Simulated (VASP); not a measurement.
# A VASP study of FeP (r2SCAN): structure first, properties next, part 5 of 7

Wanted: the relaxed cell of FeP and its properties. The start is a cell from a database of measured crystal structures.

VASP 6.6.1; r2SCAN, spin-polarised from a ferromagnetic start; plane waves and PAW (Fe, P).

Still holding for the runs below: The magnetic state follows from one typed start and may not be the lowest. Experiment finds antiferromagnetic order in this phase (below 120 K, arxiv:2003.10968), so this ferromagnetic run describes another state. The k-mesh is coarse for a metal.

So far, moment of the cell, from the last line of the log (μB): step 2 (full relaxation (r2SCAN)) 1.94; step 6 (total and projected DOS (r2SCAN)) 1.96.

## (7) Field gradients at the nuclei (r2SCAN)

Field gradients probe how far the charge around each nucleus departs from cubic symmetry; LASPH keeps the non-spherical terms inside the spheres.

INCAR

```
SYSTEM = FeP
PREC = Accurate
ENCUT = 400
EDIFF = 1E-07
NELM = 100
ISMEAR = 0
SIGMA = 0.05
LREAL = .FALSE.
ALGO = Normal
METAGGA = R2SCAN
LASPH = .TRUE.
NBANDS = 40
ISPIN = 2
MAGMOM = 0.545 0.545 0.545 0.545 -0.023 -0.023 -0.023 -0.023
LMAXMIX = 4
LORBIT = 11
LWAVE = .FALSE.
LCHARG = .FALSE.
KPAR = 4
LEFG = .TRUE.
```

POSCAR

```
FeP
1.0
    5.1333193509      0.0000000000      0.0000000000
    0.0000000000      3.0389749313      0.0000000000
    0.0000000000      0.0000000000      5.7100372204
Fe P
4 4
Direct
    0.0011990440      0.7500000000      0.2014574604
    0.9988009560      0.2500000000      0.7985425396
    0.4988009560      0.2500000000      0.7014574604
    0.5011990440      0.7500000000      0.2985425396
    0.8096038199      0.7500000000      0.5674199186
    0.1903961801      0.2500000000      0.4325800814
    0.6903961801      0.2500000000      0.0674199186
    0.3096038199      0.7500000000      0.9325800814
```

KPOINTS

```
Automatic mesh
0
Gamma
4 6 4
0 0 0
```

Potentials, in the order of the species: Fe and P (PBE family, release 64).

Started as:

```console
$ mpirun -np 4 vasp_std
```

What it wrote:

```text
[... set-up lines as in an earlier step ...]
 entering main loop
       N       E                     dE             d eps       ncg     rms          rms(c)
DAV:   1     0.341060804423E+03    0.34106E+03   -0.18467E+04  5760   0.123E+03
DAV:   2    -0.739420377870E+02   -0.41500E+03   -0.39094E+03  5760   0.332E+02
DAV:   3    -0.109972168979E+03   -0.36030E+02   -0.33677E+02  6752   0.113E+02
DAV:   4    -0.111771057564E+03   -0.17989E+01   -0.17813E+01  7760   0.244E+01
DAV:   5    -0.111827061332E+03   -0.56004E-01   -0.55973E-01  7568   0.395E+00    0.385E+01
DAV:   6    -0.109568020490E+03    0.22590E+01   -0.11736E+02  7464   0.140E+02    0.321E+01
DAV:   7    -0.961062820341E+02    0.13462E+02   -0.46480E+01  6608   0.101E+02    0.110E+01
DAV:   8    -0.968748851143E+02   -0.76860E+00   -0.59850E+00  7112   0.112E+01    0.536E+00
DAV:   9    -0.966775487397E+02    0.19734E+00   -0.48108E-01  8312   0.889E+00    0.158E+00
DAV:  10    -0.966811414108E+02   -0.35927E-02   -0.74728E-02  8880   0.180E+00    0.790E-01
DAV:  11    -0.966846058615E+02   -0.34645E-02   -0.47073E-03  8096   0.659E-01    0.329E-01
DAV:  12    -0.966852468169E+02   -0.64096E-03   -0.16605E-03  7512   0.380E-01    0.129E-01
DAV:  13    -0.966852366718E+02    0.10145E-04   -0.33555E-04  8880   0.173E-01    0.818E-02
DAV:  14    -0.966852570057E+02   -0.20334E-04   -0.76235E-05  8792   0.653E-02    0.528E-02
DAV:  15    -0.966852545998E+02    0.24059E-05   -0.22317E-05  7080   0.562E-02    0.239E-02
DAV:  16    -0.966852518067E+02    0.27930E-05   -0.83959E-06  9096   0.302E-02    0.949E-03
DAV:  17    -0.966852529498E+02   -0.11431E-05   -0.23077E-06  9040   0.109E-02    0.202E-03
DAV:  18    -0.966852532533E+02   -0.30347E-06   -0.16126E-07  4000   0.370E-03    0.128E-03
DAV:  19    -0.966852533059E+02   -0.52573E-07   -0.28105E-08  3496   0.139E-03
ion   1
     0.0000000     0.0000000    -0.0000000     1.1908506    -3.6317483     0.7254366
     0.0000445     0.0000000    -0.0000000     1.1908506    -3.6317483     0.7254366
     0.0000605     0.0000000    -0.0000000     1.1908506    -3.6317483     0.7254366
     0.0000823     0.0000000    -0.0000000     1.1908506    -3.6317482     0.7254366
     0.0001120     0.0000000    -0.0000000     1.1908506    -3.6317481     0.7254366

     0.0000000     0.0000000    -0.0000000    23.3448751   -18.4563222    31.9537504
     0.0000445     0.0000000    -0.0000000    23.3446070   -18.4563029    31.9531739
     0.0000605     0.0000000    -0.0000000    23.3444639   -18.4562911    31.9528470
     0.0000823     0.0000000    -0.0000000    23.3442369   -18.4562713    31.9523169
     0.0001120     0.0000000    -0.0000000    23.3438791   -18.4562387    31.9514622

ion   2
     0.0000000    -0.0000000    -0.0000000     1.1908506    -3.6317483     0.7254366
     0.0000445    -0.0000000    -0.0000000     1.1908506    -3.6317483     0.7254366
     0.0000605    -0.0000000    -0.0000000     1.1908506    -3.6317483     0.7254366
     0.0000823    -0.0000000    -0.0000000     1.1908506    -3.6317482     0.7254366
     0.0001120    -0.0000000    -0.0000000     1.1908506    -3.6317481     0.7254366

     0.0000000    -0.0000000    -0.0000000    23.3448751   -18.4563222    31.9537504
     0.0000445    -0.0000000    -0.0000000    23.3446070   -18.4563029    31.9531739
     0.0000605    -0.0000000    -0.0000000    23.3444639   -18.4562911    31.9528470
     0.0000823    -0.0000000    -0.0000000    23.3442369   -18.4562713    31.9523169
     0.0001120    -0.0000000    -0.0000000    23.3438791   -18.4562387    31.9514622

ion   3
     0.0000000    -0.0000000     0.0000000     1.1908506     3.6317483     0.7254366
     0.0000445    -0.0000000     0.0000000     1.1908506     3.6317483     0.7254366
     0.0000605    -0.0000000     0.0000000     1.1908506     3.6317483     0.7254366
     0.0000823    -0.0000000     0.0000000     1.1908506     3.6317482     0.7254366
     0.0001120    -0.0000000     0.0000000     1.1908506     3.6317481     0.7254366

     0.0000000    -0.0000000     0.0000000    23.3448751    18.4563222    31.9537504
     0.0000445    -0.0000000     0.0000000    23.3446070    18.4563029    31.9531739
     0.0000605    -0.0000000     0.0000000    23.3444639    18.4562911    31.9528470
     0.0000823    -0.0000000     0.0000000    23.3442369    18.4562713    31.9523169
     0.0001120    -0.0000000     0.0000000    23.3438791    18.4562387    31.9514622

ion   4
     0.0000000     0.0000000     0.0000000     1.1908506     3.6317483     0.7254366
     0.0000445     0.0000000     0.0000000     1.1908506     3.6317483     0.7254366
     0.0000605     0.0000000     0.0000000     1.1908506     3.6317483     0.7254366
     0.0000823     0.0000000     0.0000000     1.1908506     3.6317482     0.7254366
     0.0001120     0.0000000     0.0000000     1.1908506     3.6317481     0.7254366

     0.0000000     0.0000000     0.0000000    23.3448751    18.4563222    31.9537504
     0.0000445     0.0000000     0.0000000    23.3446070    18.4563029    31.9531739
     0.0000605     0.0000000     0.0000000    23.3444639    18.4562911    31.9528470
     0.0000823     0.0000000     0.0000000    23.3442369    18.4562713    31.9523169
     0.0001120     0.0000000     0.0000000    23.3438791    18.4562387    31.9514622

ion   5
     0.0000000    -0.0000000    -0.0000000     1.4396763     2.4388419     0.5921349
     0.0000365    -0.0000000    -0.0000000     1.4396763     2.4388419     0.5921349
     0.0000503    -0.0000000    -0.0000000     1.4396763     2.4388419     0.5921349
     0.0000692    -0.0000000    -0.0000000     1.4396763     2.4388419     0.5921349
     0.0000953    -0.0000000    -0.0000000     1.4396763     2.4388419     0.5921349

     0.0000000    -0.0000000    -0.0000000    23.3249278    36.7633073     4.5238307
     0.0000365    -0.0000000    -0.0000000    23.3248748    36.7632242     4.5238215
     0.0000503    -0.0000000    -0.0000000    23.3248423    36.7631733     4.5238158
     0.0000692    -0.0000000    -0.0000000    23.3247881    36.7630884     4.5238063
     0.0000953    -0.0000000    -0.0000000    23.3246986    36.7629481     4.5237906

ion   6
     0.0000000     0.0000000    -0.0000000     1.4396763     2.4388419     0.5921349
     0.0000365     0.0000000    -0.0000000     1.4396763     2.4388419     0.5921349
     0.0000503     0.0000000    -0.0000000     1.4396763     2.4388419     0.5921349
     0.0000692     0.0000000    -0.0000000     1.4396763     2.4388419     0.5921349
     0.0000953     0.0000000    -0.0000000     1.4396763     2.4388419     0.5921349

     0.0000000     0.0000000    -0.0000000    23.3249278    36.7633073     4.5238307
     0.0000365     0.0000000    -0.0000000    23.3248748    36.7632242     4.5238215
     0.0000503     0.0000000    -0.0000000    23.3248423    36.7631733     4.5238158
     0.0000692     0.0000000    -0.0000000    23.3247881    36.7630884     4.5238063
     0.0000953     0.0000000    -0.0000000    23.3246986    36.7629481     4.5237906

ion   7
     0.0000000    -0.0000000    -0.0000000     1.4396763    -2.4388419     0.5921349
     0.0000365    -0.0000000    -0.0000000     1.4396763    -2.4388419     0.5921349
     0.0000503    -0.0000000    -0.0000000     1.4396763    -2.4388419     0.5921349
     0.0000692    -0.0000000    -0.0000000     1.4396763    -2.4388419     0.5921349
     0.0000953    -0.0000000    -0.0000000     1.4396763    -2.4388419     0.5921349

     0.0000000    -0.0000000    -0.0000000    23.3249278   -36.7633073     4.5238307
     0.0000365    -0.0000000    -0.0000000    23.3248748   -36.7632242     4.5238215
     0.0000503    -0.0000000    -0.0000000    23.3248423   -36.7631733     4.5238158
     0.0000692    -0.0000000    -0.0000000    23.3247881   -36.7630884     4.5238063
     0.0000953    -0.0000000    -0.0000000    23.3246986   -36.7629481     4.5237906

ion   8
     0.0000000    -0.0000000    -0.0000000     1.4396763    -2.4388419     0.5921349
     0.0000365    -0.0000000    -0.0000000     1.4396763    -2.4388419     0.5921349
     0.0000503    -0.0000000    -0.0000000     1.4396763    -2.4388419     0.5921349
     0.0000692    -0.0000000    -0.0000000     1.4396763    -2.4388419     0.5921349
     0.0000953    -0.0000000    -0.0000000     1.4396763    -2.4388419     0.5921349

     0.0000000    -0.0000000    -0.0000000    23.3249278   -36.7633073     4.5238307
     0.0000365    -0.0000000    -0.0000000    23.3248748   -36.7632242     4.5238215
     0.0000503    -0.0000000    -0.0000000    23.3248423   -36.7631733     4.5238158
     0.0000692    -0.0000000    -0.0000000    23.3247881   -36.7630884     4.5238063
     0.0000953    -0.0000000    -0.0000000    23.3246986   -36.7629481     4.5237906

   1 F= -.96685253E+02 E0= -.96684577E+02  d E =-.135311E-02  mag=     1.9407
```

Wall time 75 s (4 MPI ranks of Intel Xeon 6975P-C (Granite Rapids), shared host); peak memory 1.1 GiB; 4.4 min of CPU time.

OUTCAR, selected parts (step 7):

```text
   k-points           NKPTS =     36   k-points in BZ     NKDIM =     36   number of bands    NBANDS=     40

   NELECT =      52.0000    total number of electrons

 E-fermi :   9.7723

 spin component 1
 k-point     1 :       0.0000    0.0000    0.0000
  band No.  band energies     occupation
    ...
     23       8.6761      1.00000
     24       8.7291      1.00000
     25       8.7592      1.00000
     26       9.0763      1.00000
     27       9.0925      1.00000
     28       9.9294      0.00000
     29      11.1643      0.00000
     30      11.4279      0.00000
     31      12.9528      0.00000
     32      13.0851      0.00000
    ...

 k-point     4 :       0.0000    0.1667    0.0000
  band No.  band energies     occupation
    ...
     23       8.5893      1.00000
     24       8.7691      1.00000
     25       8.8971      1.00000
     26       8.9102      1.00000
     27       9.0682      1.00000
     28      10.0523      0.00000
     29      11.0705      0.00000
     30      11.6143      0.00000
     31      11.6420      0.00000
     32      11.8546      0.00000
    ...

  Total       -0.0325262     -0.0120131     -0.0277941     -0.0000000      0.0000000      0.0000000
  in kB       -0.5850323     -0.2160733     -0.4999178     -0.0000000      0.0000000      0.0000000
  external PRESSURE =      -0.4336745 kB  Pullay stress =       0.0000000 kB

 POSITION                                       TOTAL-FORCE (eV/Angst)
 -----------------------------------------------------------------------------------
      0.00616      2.27923      1.15033         0.003678     -0.000000     -0.004135
      5.12716      0.75974      4.55971        -0.003678     -0.000000      0.004135
      2.56050      0.75974      4.00535        -0.003678     -0.000000     -0.004135
      2.57281      2.27923      1.70469         0.003678      0.000000      0.004135
      4.15595      2.27923      3.23999         0.003371     -0.000000      0.000627
      0.97736      0.75974      2.47005        -0.003371     -0.000000     -0.000627
      3.54402      0.75974      0.38497        -0.003371     -0.000000      0.000627
      1.58930      2.27923      5.32507         0.003371      0.000000     -0.000627
 -----------------------------------------------------------------------------------
    total drift:                                0.000000     -0.000000     -0.000000

  FREE ENERGIE OF THE ION-ELECTRON SYSTEM (eV)
  ---------------------------------------------------
  free  energy   TOTEN  =       -96.6852533059 eV

  energy  without entropy=      -96.6839001930  energy(sigma->0) =      -96.68457675

 Electric field gradients after diagonalization (V/A^2)
 (convention: |V_zz| > |V_xx| > |V_yy|)
----------------------------------------------------------------------
 ion       V_xx      V_yy      V_zz     asymmetry (V_yy - V_xx)/ V_zz
----------------------------------------------------------------------
   1     -45.026    -3.822    48.848       0.844
   2     -45.026    -3.822    48.848       0.844
   3     -45.026    -3.822    48.848       0.844
   4     -45.026    -3.822    48.848       0.844
   5      35.511    20.211   -55.722       0.275
   6      35.511    20.211   -55.722       0.275
   7      35.511    20.211   -55.722       0.275
   8      35.511    20.211   -55.722       0.275
----------------------------------------------------------------------

[... 13 parts as in an earlier step ...]

[... 9 further parts left out ...]
```

Numbers from this step:

```yaml
scf_cycles: 19
bands: 40
irreducible_k_points: 36
free_energy_toten: -96.6853 eV
fermi_energy: 9.772 eV
pressure: -0.04337 GPa
moment_of_the_cell_from_the_last_line_of_the_log: 1.941 μB
```

Electric field gradients, by row:

```
atom  Vxx (V/Å²)  Vyy (V/Å²)  Vzz (V/Å²)  asymmetry
 Fe1      -45.03      -3.822       48.85      0.844
 Fe2      -45.03      -3.822       48.85      0.844
 Fe3      -45.03      -3.822       48.85      0.844
 Fe4      -45.03      -3.822       48.85      0.844
  P5       35.51       20.21      -55.72      0.275
  P6       35.51       20.21      -55.72      0.275
  P7       35.51       20.21      -55.72      0.275
  P8       35.51       20.21      -55.72      0.275
```

The largest gradient, -55.72 V/Å², sits on P5 and like sites; the stable nuclei of P have no quadrupole moment in their ground state, so NMR and NQR don't see it.

## (8) Volume scan with r2SCAN

An equation of state needs energies on both sides of the minimum, all on one mesh and cutoff.

Changes to INCAR since step 7:

```diff
@@ -3,3 +3,3 @@
 ENCUT = 400
-EDIFF = 1E-07
+EDIFF = 1E-06
 NELM = 100
@@ -19,2 +19,2 @@
 KPAR = 4
-LEFG = .TRUE.
+ISIF = 2
```

Changes to POSCAR since step 7:

```diff
@@ -2,5 +2,5 @@
 1.0
-    5.1333193509      0.0000000000      0.0000000000
-    0.0000000000      3.0389749313      0.0000000000
-    0.0000000000      0.0000000000      5.7100372204
+    5.0285283277      0.0000000000      0.0000000000
+    0.0000000000      2.9769376274      0.0000000000
+    0.0000000000      0.0000000000      5.5934731414
 Fe P
```

KPOINTS is that of step 7.

Started as:

```console
$ mpirun -np 4 vasp_std
```

What it wrote:

```text
[... set-up lines as in an earlier step ...]
 entering main loop
       N       E                     dE             d eps       ncg     rms          rms(c)
DAV:   1     0.347864768783E+03    0.34786E+03   -0.18398E+04  5760   0.125E+03
DAV:   2    -0.731447854243E+02   -0.42101E+03   -0.39582E+03  5768   0.335E+02
DAV:   3    -0.109405426250E+03   -0.36261E+02   -0.34027E+02  6760   0.114E+02
DAV:   4    -0.111145750484E+03   -0.17403E+01   -0.17279E+01  7664   0.244E+01
DAV:   5    -0.111195978844E+03   -0.50228E-01   -0.50204E-01  7576   0.382E+00    0.420E+01
DAV:   6    -0.107036496565E+03    0.41595E+01   -0.10566E+02  7424   0.135E+02    0.283E+01
DAV:   7    -0.960588958987E+02    0.10978E+02   -0.41663E+01  6592   0.986E+01    0.125E+01
DAV:   8    -0.966311180973E+02   -0.57222E+00   -0.51548E+00  7128   0.112E+01    0.559E+00
DAV:   9    -0.964036572914E+02    0.22746E+00   -0.51743E-01  8248   0.938E+00    0.157E+00
DAV:  10    -0.964064724420E+02   -0.28152E-02   -0.82020E-02  8984   0.189E+00    0.738E-01
DAV:  11    -0.964085454252E+02   -0.20730E-02   -0.42254E-03  7832   0.613E-01    0.302E-01
DAV:  12    -0.964088866141E+02   -0.34119E-03   -0.14454E-03  7304   0.395E-01    0.120E-01
DAV:  13    -0.964088988698E+02   -0.12256E-04   -0.26242E-04  8888   0.139E-01    0.826E-02
DAV:  14    -0.964089095643E+02   -0.10694E-04   -0.36865E-05  8680   0.449E-02    0.561E-02
DAV:  15    -0.964089045027E+02    0.50616E-05   -0.31013E-05  7480   0.729E-02    0.128E-02
DAV:  16    -0.964089056169E+02   -0.11142E-05   -0.54589E-06  6680   0.182E-02    0.372E-03
DAV:  17    -0.964089060047E+02   -0.38775E-06   -0.50886E-07  3504   0.704E-03
   1 F= -.96408906E+02 E0= -.96408072E+02  d E =-.166887E-02  mag=     1.9263
```

The job ended after 61 s (4 MPI ranks; peak memory 1 GiB).

OUTCAR, selected parts (step 8):

```text
   ENCUT  =  400.0 eV  29.40 Ry    5.42 a.u.   8.20  4.85  9.12*2*pi/ulx,y,z

   NELECT =      52.0000    total number of electrons

 E-fermi :  10.7214

 spin component 1
 k-point     1 :       0.0000    0.0000    0.0000
  band No.  band energies     occupation
    ...
     23       9.4853      1.00000
     24       9.5144      1.00000
     25       9.5934      1.00000
     26       9.9186      1.00000
     27       9.9391      1.00000
     28      10.8605      0.00004
     29      12.2049      0.00000
     30      12.6140      0.00000
     31      14.1459      0.00000
     32      14.2661      0.00000
    ...

 k-point     2 :       0.2500    0.0000    0.0000
  band No.  band energies     occupation
    ...
     22       9.1527      1.00000
     23       9.2651      1.00000
     24       9.5703      1.00000
     25       9.8317      1.00000
     26       9.8857      1.00000
     27      10.8214      0.00233
     28      11.0033      0.00000
     29      12.8452      0.00000
     30      12.9626      0.00000
     31      13.2008      0.00000
    ...

  Total        9.2581817      7.5798269      9.6374030      0.0000000      0.0000000      0.0000000
  in kB      177.1511955    145.0366228    184.4074266      0.0000000      0.0000000      0.0000000
  external PRESSURE =     168.8650816 kB  Pullay stress =       0.0000000 kB

 POSITION                                       TOTAL-FORCE (eV/Angst)
 -----------------------------------------------------------------------------------
      0.00603      2.23270      1.12685        -0.150601      0.000000     -0.218739
      5.02250      0.74423      4.46663         0.150601     -0.000000      0.218739
      2.50823      0.74423      3.92358         0.150601      0.000000     -0.218739
      2.52029      2.23270      1.66989        -0.150601     -0.000000      0.218739
      4.07112      2.23270      3.17385         0.170940     -0.000000     -0.055214
      0.95741      0.74423      2.41963        -0.170940     -0.000000      0.055214
      3.47168      0.74423      0.37711        -0.170940     -0.000000     -0.055214
      1.55685      2.23270      5.21636         0.170940     -0.000000      0.055214
 -----------------------------------------------------------------------------------
    total drift:                                0.000000     -0.000000      0.000000

  FREE ENERGIE OF THE ION-ELECTRON SYSTEM (eV)
  ---------------------------------------------------
  free  energy   TOTEN  =       -96.4089060047 eV

  energy  without entropy=      -96.4072371319  energy(sigma->0) =      -96.40807157

 magnetization (x)
# of ion       s       p       d       tot
------------------------------------------
    1        0.007   0.000   0.524   0.531
    2        0.007   0.000   0.524   0.531
    3        0.007   0.000   0.524   0.531
    4        0.007   0.000   0.524   0.531
    5       -0.002  -0.016   0.000  -0.018
    6       -0.002  -0.016   0.000  -0.018
    7       -0.002  -0.016   0.000  -0.018
    8       -0.002  -0.016   0.000  -0.018
--------------------------------------------------
tot          0.018  -0.064   2.097   2.051

[... 4 parts as in an earlier step ...]

[... 17 further parts left out ...]
```

The scan keeps the cell's shape and the fractional positions fixed.

This step gave:

```yaml
scf_cycles: 17
free_energy_toten: -96.4089 eV
energy_at_zero_smearing: -96.4081 eV
fermi_energy: 10.72 eV
pressure: 16.89 GPa
moment_of_the_cell_from_the_last_line_of_the_log: 1.926 μB
```

Force by atom:

```
atom  x (eV/Å)  y (eV/Å)  z (eV/Å)   size
 Fe1    -0.151     0.000    -0.219  0.266
 Fe2     0.151     0.000     0.219  0.266
 Fe3     0.151     0.000    -0.219  0.266
 Fe4    -0.151     0.000     0.219  0.266
  P5     0.171     0.000    -0.055  0.180
  P6    -0.171     0.000     0.055  0.180
  P7    -0.171     0.000    -0.055  0.180
  P8     0.171     0.000     0.055  0.180
```

The pressure here is 16.89 GPa.

(Continued in part 6 of 7.)

[Lines on the potential files, build, host, timing and source positions are cut from VASP's logs without a mark.]

[Logs are printed without paths, hosts, clocks, repeated set-up lines and the standing remarks that a program may print on its own settings, such as how far it seeks lower states.]

[Hosts, paths, dates, database ids (printed as entryN), source tags and the programs' standing remarks are cut or masked in the printed files.]

[A measured line is paired with the nearest computed mode of its activity, which favours agreement.]

[In band tables of VASP the shares of atoms and orbitals are scaled to a sum of 1 inside the atoms' spheres.]
